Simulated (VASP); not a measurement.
# HC8 (Diamond) in VASP: relaxation of the atoms with LDA

Aim: the relaxation of the atoms of HC8 (Diamond) with LDA.

Everything below comes from runs of VASP 6.6.1. Logs are shortened: lines on timing, memory, paths and dates and some standing lists are left out, and cuts for length are marked.

## (1) The cell of the first run

The cell holds a slab with vacuum, 9 atoms: a = 2.497 Å, b = 2.497 Å, c = 24.767 Å, α = 90.00°, β = 90.00°, γ = 120.00°.

## (2) Relaxation of the atoms, LDA

INCAR reads:

```
SYSTEM = HC8
  PREC = Accurate
  ENCUT = 520
  EDIFF = 1E-7
  ISMEAR = 0
  SIGMA = 0.05
  LREAL = .False.
  LASPH = .True.
  NELM = 100
  ALGO = Normal
  ISIF = 2
  LWAVE = .False.
  LCHARG = .False.
  LDIPOL = .True.
  IDIPOL = 3
  DIPOL = 0.5 0.5 0.503
  GGA = CA
  IBRION = 2
  NSW = 90
  EDIFFG = -0.03
```

KPOINTS reads:

```
Automatic mesh
0
Gamma
  12 12 1
  0 0 0
```

POSCAR reads:

```
HC8
1.0
    2.4973156147      0.0000000000      0.0000000000
   -1.2486578074      2.1627387636      0.0000000000
    0.0000000000      0.0000000000     24.7669113980
H C
1 8
Selective dynamics
Direct
    0.0000000000      0.0000000000      0.3431998388  F F F
    0.0000000000      0.0000000000      0.3892289937  F F F
    0.6666666667      0.3333333333      0.4098113912  F F F
    0.6666666667      0.3333333333      0.4715585837  F F F
    0.3333333333      0.6666666667      0.4921409812  F F F
    0.3333333333      0.6666666667      0.5538881737  T T T
    0.0000000000      0.0000000000      0.5744705712  T T T
    0.0000000000      0.0000000000      0.6362177637  T T T
    0.6666666667      0.3333333333      0.6568001612  T T T
```

Potentials or basis: VASP PAW LDA potentials, release 64 (H, C).

The run is started by

```bash
> cat potpaw_LDA.64/H/POTCAR potpaw_LDA.64/C/POTCAR > POTCAR
> mpirun -np 1 vasp_std > vasp.out
```

OUTCAR:

```text
SYSTEM = HC8
   PREC = Accurate
   ENCUT = 520
   EDIFF = 1E-7
   ISMEAR = 0
   LREAL = .False.
   LASPH = .True.
   NELM = 100
   ISIF = 2
   GGA = CA
   IBRION = 2
   NSW = 90
   EDIFFG = -0.03

 ion  position               nearest neighbor table
   1  0.000  0.000  0.343-   2 1.14
   2  0.000  0.000  0.389-   1 1.14   3 1.53   3 1.53   3 1.53
   3  0.667  0.333  0.410-   2 1.53   4 1.53   2 1.53   2 1.53
   4  0.667  0.333  0.472-   5 1.53   5 1.53   3 1.53   5 1.53
   5  0.333  0.667  0.492-   4 1.53   4 1.53   6 1.53   4 1.53
   6  0.333  0.667  0.554-   7 1.53   5 1.53   7 1.53   7 1.53
   7  0.000  0.000  0.574-   6 1.53   8 1.53   6 1.53   6 1.53
   8  0.000  0.000  0.636-   9 1.53   7 1.53   9 1.53   9 1.53
   9  0.667  0.333  0.657-   8 1.53   8 1.53   8 1.53

  LATTYP: Found a hexagonal cell.
 ALAT       =     2.4973156147
 C/A-ratio  =     9.9174134227

  Lattice vectors:

 A1 = (   2.4973156147,   0.0000000000,   0.0000000000)
 A2 = (  -1.2486578074,   2.1627387636,   0.0000000000)
 A3 = (   0.0000000000,   0.0000000000,  24.7669113980)

Analysis of symmetry for initial positions (statically):
=====================================================================
 Subroutine PRICEL returns:
 Original cell was already a primitive cell.

 Routine SETGRP: Setting up the symmetry group for a
 hexagonal supercell.

 Subroutine GETGRP returns: Found  6 space group operations
 (whereof  6 operations were pure point group operations)
 out of a pool of 24 trial point group operations.

The static configuration has the point symmetry C_3v.

Analysis of symmetry for dynamics (positions and initial velocities):
=====================================================================
 Subroutine PRICEL returns:
 Original cell was already a primitive cell.

 Routine SETGRP: Setting up the symmetry group for a
 hexagonal supercell.

 Subroutine GETGRP returns: Found  6 space group operations
 (whereof  6 operations were pure point group operations)
 out of a pool of 24 trial point group operations.

The dynamic configuration has the point symmetry C_3v.

Analysis of constrained symmetry for selective dynamics:
=====================================================================
 Subroutine PRICEL returns:
 Original cell was already a primitive cell.

 Routine SETGRP: Setting up the symmetry group for a
 hexagonal supercell.

 Subroutine GETGRP returns: Found  6 space group operations
 (whereof  6 operations were pure point group operations)
 out of a pool of 24 trial point group operations.

The constrained configuration has the point symmetry C_3v.

 Subroutine INISYM returns: Found  6 space group operations
 (whereof  6 operations are pure point group operations),
 and found     1 'primitive' translations

----------------------------------------------------------------------------------------

                                     Primitive cell

  volume of cell :     133.7671

  direct lattice vectors                    reciprocal lattice vectors
     2.497315615  0.000000000  0.000000000     0.400429963  0.231188347  0.000000000
    -1.248657807  2.162738764  0.000000000     0.000000000  0.462376694  0.000000000
     0.000000000  0.000000000 24.766911398     0.000000000  0.000000000  0.040376452

  length of vectors
     2.497315615  2.497315615 24.766911398     0.462376694  0.462376694  0.040376452

  position of ions in fractional coordinates (direct lattice)
     0.000000000  0.000000000  0.343199839
     0.000000000  0.000000000  0.389228994
     0.666666667  0.333333333  0.409811391
     0.666666667  0.333333333  0.471558584
     0.333333333  0.666666667  0.492140981
     0.333333333  0.666666667  0.553888174
     0.000000000  0.000000000  0.574470571
     0.000000000  0.000000000  0.636217764
     0.666666667  0.333333333  0.656800161

  ion indices of the primitive-cell ions
   primitive index   ion index
                 1           1
                 2           2
                 3           3
                 4           4
                 5           5
                 6           6
                 7           7
                 8           8
                 9           9

----------------------------------------------------------------------------------------

 KPOINTS: Automatic mesh

Automatic generation of k-mesh.
 Grid dimensions read from file:
 generate k-points for:   12   12    1

 Generating k-lattice:

  Cartesian coordinates                     Fractional coordinates (reciprocal lattice)
     0.033369164  0.019265696  0.000000000     0.083333333  0.000000000  0.000000000
     0.000000000  0.038531391  0.000000000     0.000000000  0.083333333  0.000000000
     0.000000000  0.000000000  0.040376452     0.000000000  0.000000000  1.000000000

  Length of vectors
     0.038531391  0.038531391  0.040376452

  Shift w.r.t. Gamma in fractional coordinates (k-lattice)
     0.000000000  0.000000000  0.000000000

 Subroutine IBZKPT returns following result:
 ===========================================

 Found     19 irreducible k-points:

 Following reciprocal coordinates:
            Coordinates               Weight
  0.000000  0.000000  0.000000      1.000000
  0.083333  0.000000  0.000000      6.000000
  0.166667  0.000000  0.000000      6.000000
  0.250000  0.000000  0.000000      6.000000
  0.333333  0.000000  0.000000      6.000000
  0.416667  0.000000  0.000000      6.000000
[... 11 lines left out ...]
  0.333333  0.250000  0.000000     12.000000
  0.333333  0.333333  0.000000      2.000000
   k-points           NKPTS =     19   k-points in BZ     NKDIM =     19   number of bands    NBANDS=     21
   number of dos      NEDOS =    301   number of ions     NIONS =      9
   total plane-waves  NPLWV =  76800
   dimension x,y,z NGX =    20 NGY =   20 NGZ =  192
   dimension x,y,z NGXF=    40 NGYF=   40 NGZF=  384
   ions per type =               1   8
   NGX,Y,Z   is equivalent  to a cutoff of  13.31, 13.31, 12.89 a.u.
   NGXF,Y,Z  is equivalent  to a cutoff of  26.63, 26.63, 25.78 a.u.
 SYSTEM =  HC8
   PREC   = accura    normal or accurate (medium, high low for compatibility)
   ISTART =      0    job   : 0-new  1-cont  2-samecut
   ICHARG =      2    charge: 1-file 2-atom 10-const
   ISPIN  =      1    spin polarized calculation?
   LNONCOLLINEAR =      F non collinear calculations
   LSORBIT =      F    spin-orbit coupling
   LASPH  =      T    aspherical Exc in radial PAW
   ENCUT  =  520.0 eV  38.22 Ry    6.18 a.u.   4.64  4.64 46.05*2*pi/ulx,y,z
   NELM   =    100;   NELMIN=  2; NELMDL= -5     # of ELM steps
   EDIFF  = 0.1E-06   stopping-criterion for ELM
   LREAL  =      F    real-space projection
   EDIFFG = -.3E-01   stopping-criterion for IOM
   NSW    =     90    number of steps for IOM
   IBRION =      2    ionic relax: 0-MD 1-quasi-New 2-CG
   NFREE  =      1    steps in history (QN), initial steepest desc. (CG)
   ISIF   =      2    stress and relaxation
   ISYM   =      2    0-nonsym 1-usesym 2-fastsym
   POTIM  = 0.5000    time-step for ionic-motion
   TEBEG  =    0.0;   TEEND  =   0.0 temperature during run
   PSTRESS=    0.0 pullay stress
   NELECT =      33.0000    total number of electrons
   NUPDOWN=      -1.0000    fix difference up-down
   EMIN   =  10.00;   EMAX   =-10.00  energy-range for DOS
   EFERMI =   0.00;   METHOD = LEGACY
   ISMEAR =     0;   SIGMA  =   0.05  broadening in eV -4-tet -1-fermi 0-gaus
   EFERMI_NEDOS =   21; number of points for ismear=-14 and -15
   IALGO  =     38    algorithm
   IMIX   =      4    mixing-type and parameters
     AMIX     =   0.40;   BMIX     =  1.00
     AMIX_MAG =   1.60;   BMIX_MAG =  1.00
  volume/ion in A,a.u.               =      14.86       100.30
  Fermi-wavevector in a.u.,A,eV,Ry     =   1.026746  1.940269 14.343362  1.054207
  Thomas-Fermi vector in A             =   2.160655
   LORBIT       =      0    0 simple, 1 ext, 2 COOP (PROOUT), +10 PAW based schemes
   GGA     = CA    functional components
   LHFCALC =     F    Hartree Fock is set to
   AEXX    =    0.0000 exact exchange contribution
   IVDW    =     0    specifies the selected vdW correction
   LEPSILON=     F    determine dielectric tensor
   LRPA    =     F    only Hartree local field effects (RPA)
 conjugate gradient relaxation of ions
 non-spin polarized calculation
 Gauss-broadening in eV      SIGMA  =   0.05
  energy-cutoff  :      520.00
  volume of cell :      133.77
 maximum number of plane-waves:      3634
 NGX is ok and might be reduce to    20
   NGX =  9   NGY =  9   NGZ = 93

--------------------------------------- Ionic step        1  -------------------------------------------

 number of electron      33.0000001 magnetization

 Free energy of the ion-electron system (eV)
  ---------------------------------------------------
  ext. energy  EPLUGINS =         0.00000000
  ---------------------------------------------------
  free energy    TOTEN  =       -81.95849276 eV

  energy without entropy =      -81.94517541  energy(sigma->0) =      -81.95183409

------------------------ aborting loop because EDIFF is reached ----------------------------------------

  FORCE on cell =-STRESS in cart. coord.  units (eV):
  Direction    XX          YY          ZZ          XY          YZ          ZX
  --------------------------------------------------------------------------------------
  -------------------------------------------------------------------------------------
  Total       -0.0141183     -0.0141183     -2.2882219      0.0000000      0.0000000     -0.0000000
  in kB       -0.1691002     -0.1691002    -27.4068661      0.0000000      0.0000000     -0.0000000
  external PRESSURE =      -9.2483555 kB  Pullay stress =       0.0000000 kB
[... 331 lines left out ...]
--------------------------------------- Ionic step        9  -------------------------------------------

 number of electron      33.0000000 magnetization

 dipolmoment           0.000000      0.000000      0.104944 electrons x Angstroem

 Free energy of the ion-electron system (eV)
  ---------------------------------------------------
  ext. energy  EPLUGINS =         0.00000000
  ---------------------------------------------------
  free energy    TOTEN  =       -82.51041952 eV

  energy without entropy =      -82.50815761  energy(sigma->0) =      -82.50928856

 E-fermi :   1.9132     XC(G=0):  -5.4449

 val. band max:        1.8676561012   @ k =   0.3333   0.0833   0.0000
 cond. band min:       1.9273038667   @ k =   0.3333   0.0000   0.0000
 fundamental gap:      0.0596477655
 Fermi energy:         1.9132082262

 k-point     1 :       0.0000    0.0000    0.0000
  band No.  band energies     occupation
      1     -21.3150      2.00000
      2     -20.0330      2.00000
      3     -18.3479      2.00000
      4     -16.4138      2.00000
      5     -12.1923      2.00000
      6      -9.0517      2.00000
[... 445 lines left out ...]
     20       7.9219      0.00000
     21       8.7743      0.00000

------------------------ aborting loop because EDIFF is reached ----------------------------------------

 vacuum level on the upper side and lower side of the slab       (xc-potential included)         1.697        -1.740

  FORCE on cell =-STRESS in cart. coord.  units (eV):
  Direction    XX          YY          ZZ          XY          YZ          ZX
  --------------------------------------------------------------------------------------
  -------------------------------------------------------------------------------------
  Total        0.4670913      0.4670913     -1.4619270     -0.0000000      0.0000000      0.0000000
  in kB        5.5945220      5.5945220    -17.5100308     -0.0000000      0.0000000      0.0000000
  external PRESSURE =      -2.1069956 kB  Pullay stress =       0.0000000 kB
[... 24 lines left out ...]
  FREE ENERGIE OF THE ION-ELECTRON SYSTEM (eV)
  ---------------------------------------------------
  free  energy   TOTEN  =       -82.5104195208 eV

  energy  without entropy=      -82.5081576080  energy(sigma->0) =      -82.50928856

 reached required accuracy - stopping structural energy minimisation

 vacuum level on the upper side and lower side of the slab         6.828         3.312
```

It took 4.8 min on 1 thread of AMD EPYC 7R13 (Zen 3), shared host; peak memory 0.2 GiB.

Results:

```
Free energy               : -82.5104 eV
Energy gained by relaxing : 61.3 meV/atom
Ionic steps               : 9
```

Step by step:
| step | energy change (eV) | largest force on free atoms (eV/Å) | pressure (GPa) |
| --- | --- | --- | --- |
| 1 | 0.0000 | 4.7954 | -0.92 |
| 2 | -0.3490 | 2.2942 | 0.39 |
| 3 | -0.5482 | 0.3525 | -0.21 |
| 4 | -0.5482 | 0.3528 | -0.23 |
| 5 | -0.5513 | 0.2149 | -0.23 |
| 6 | -0.5513 | 0.1954 | -0.23 |
| 7 | -0.5515 | 0.1992 | -0.20 |
| 8 | -0.5519 | 0.0338 | -0.21 |
| 9 | -0.5519 | 0.0149 | -0.21 |

Final structure:
```yaml
crystal:
  lattice:
    - [2.49732, 0.00000, 0.00000]
    - [-1.24866, 2.16274, 0.00000]
    - [0.00000, 0.00000, 24.76691]
  atoms:
    - { symbol: H, position: [0.00000, 0.00000, 0.34320] }
    - { symbol: C, position: [0.00000, 0.00000, 0.38923] }
    - { symbol: C, position: [0.66667, 0.33333, 0.40981] }
    - { symbol: C, position: [0.66667, 0.33333, 0.47156] }
    - { symbol: C, position: [0.33333, 0.66667, 0.49214] }
    - { symbol: C, position: [0.33333, 0.66667, 0.55458] }
    - { symbol: C, position: [0.00000, 0.00000, 0.57412] }
    - { symbol: C, position: [0.00000, 0.00000, 0.64139] }
    - { symbol: C, position: [0.66667, 0.33333, 0.65180] }
```

Levels at points of the mesh, in eV from the Fermi level:
| k point | band 12 | band 13 | band 14 | band 15 | band 16 | band 17 | band 18 | band 19 | band 20 | band 21 |
| --- | --- | --- | --- | --- | --- | --- | --- | --- | --- | --- |
| (0.00, 0.00, 0.00) | -3.80 | -3.02 | -3.02 | -2.34 | -2.34 | 0.07 | 0.79 | 2.00 | 3.47 | 4.40 |
| (0.50, 0.00, 0.00) | -7.17 | -6.79 | -6.15 | -5.43 | -5.27 | -0.25 | 3.11 | 3.41 | 4.21 | 5.07 |
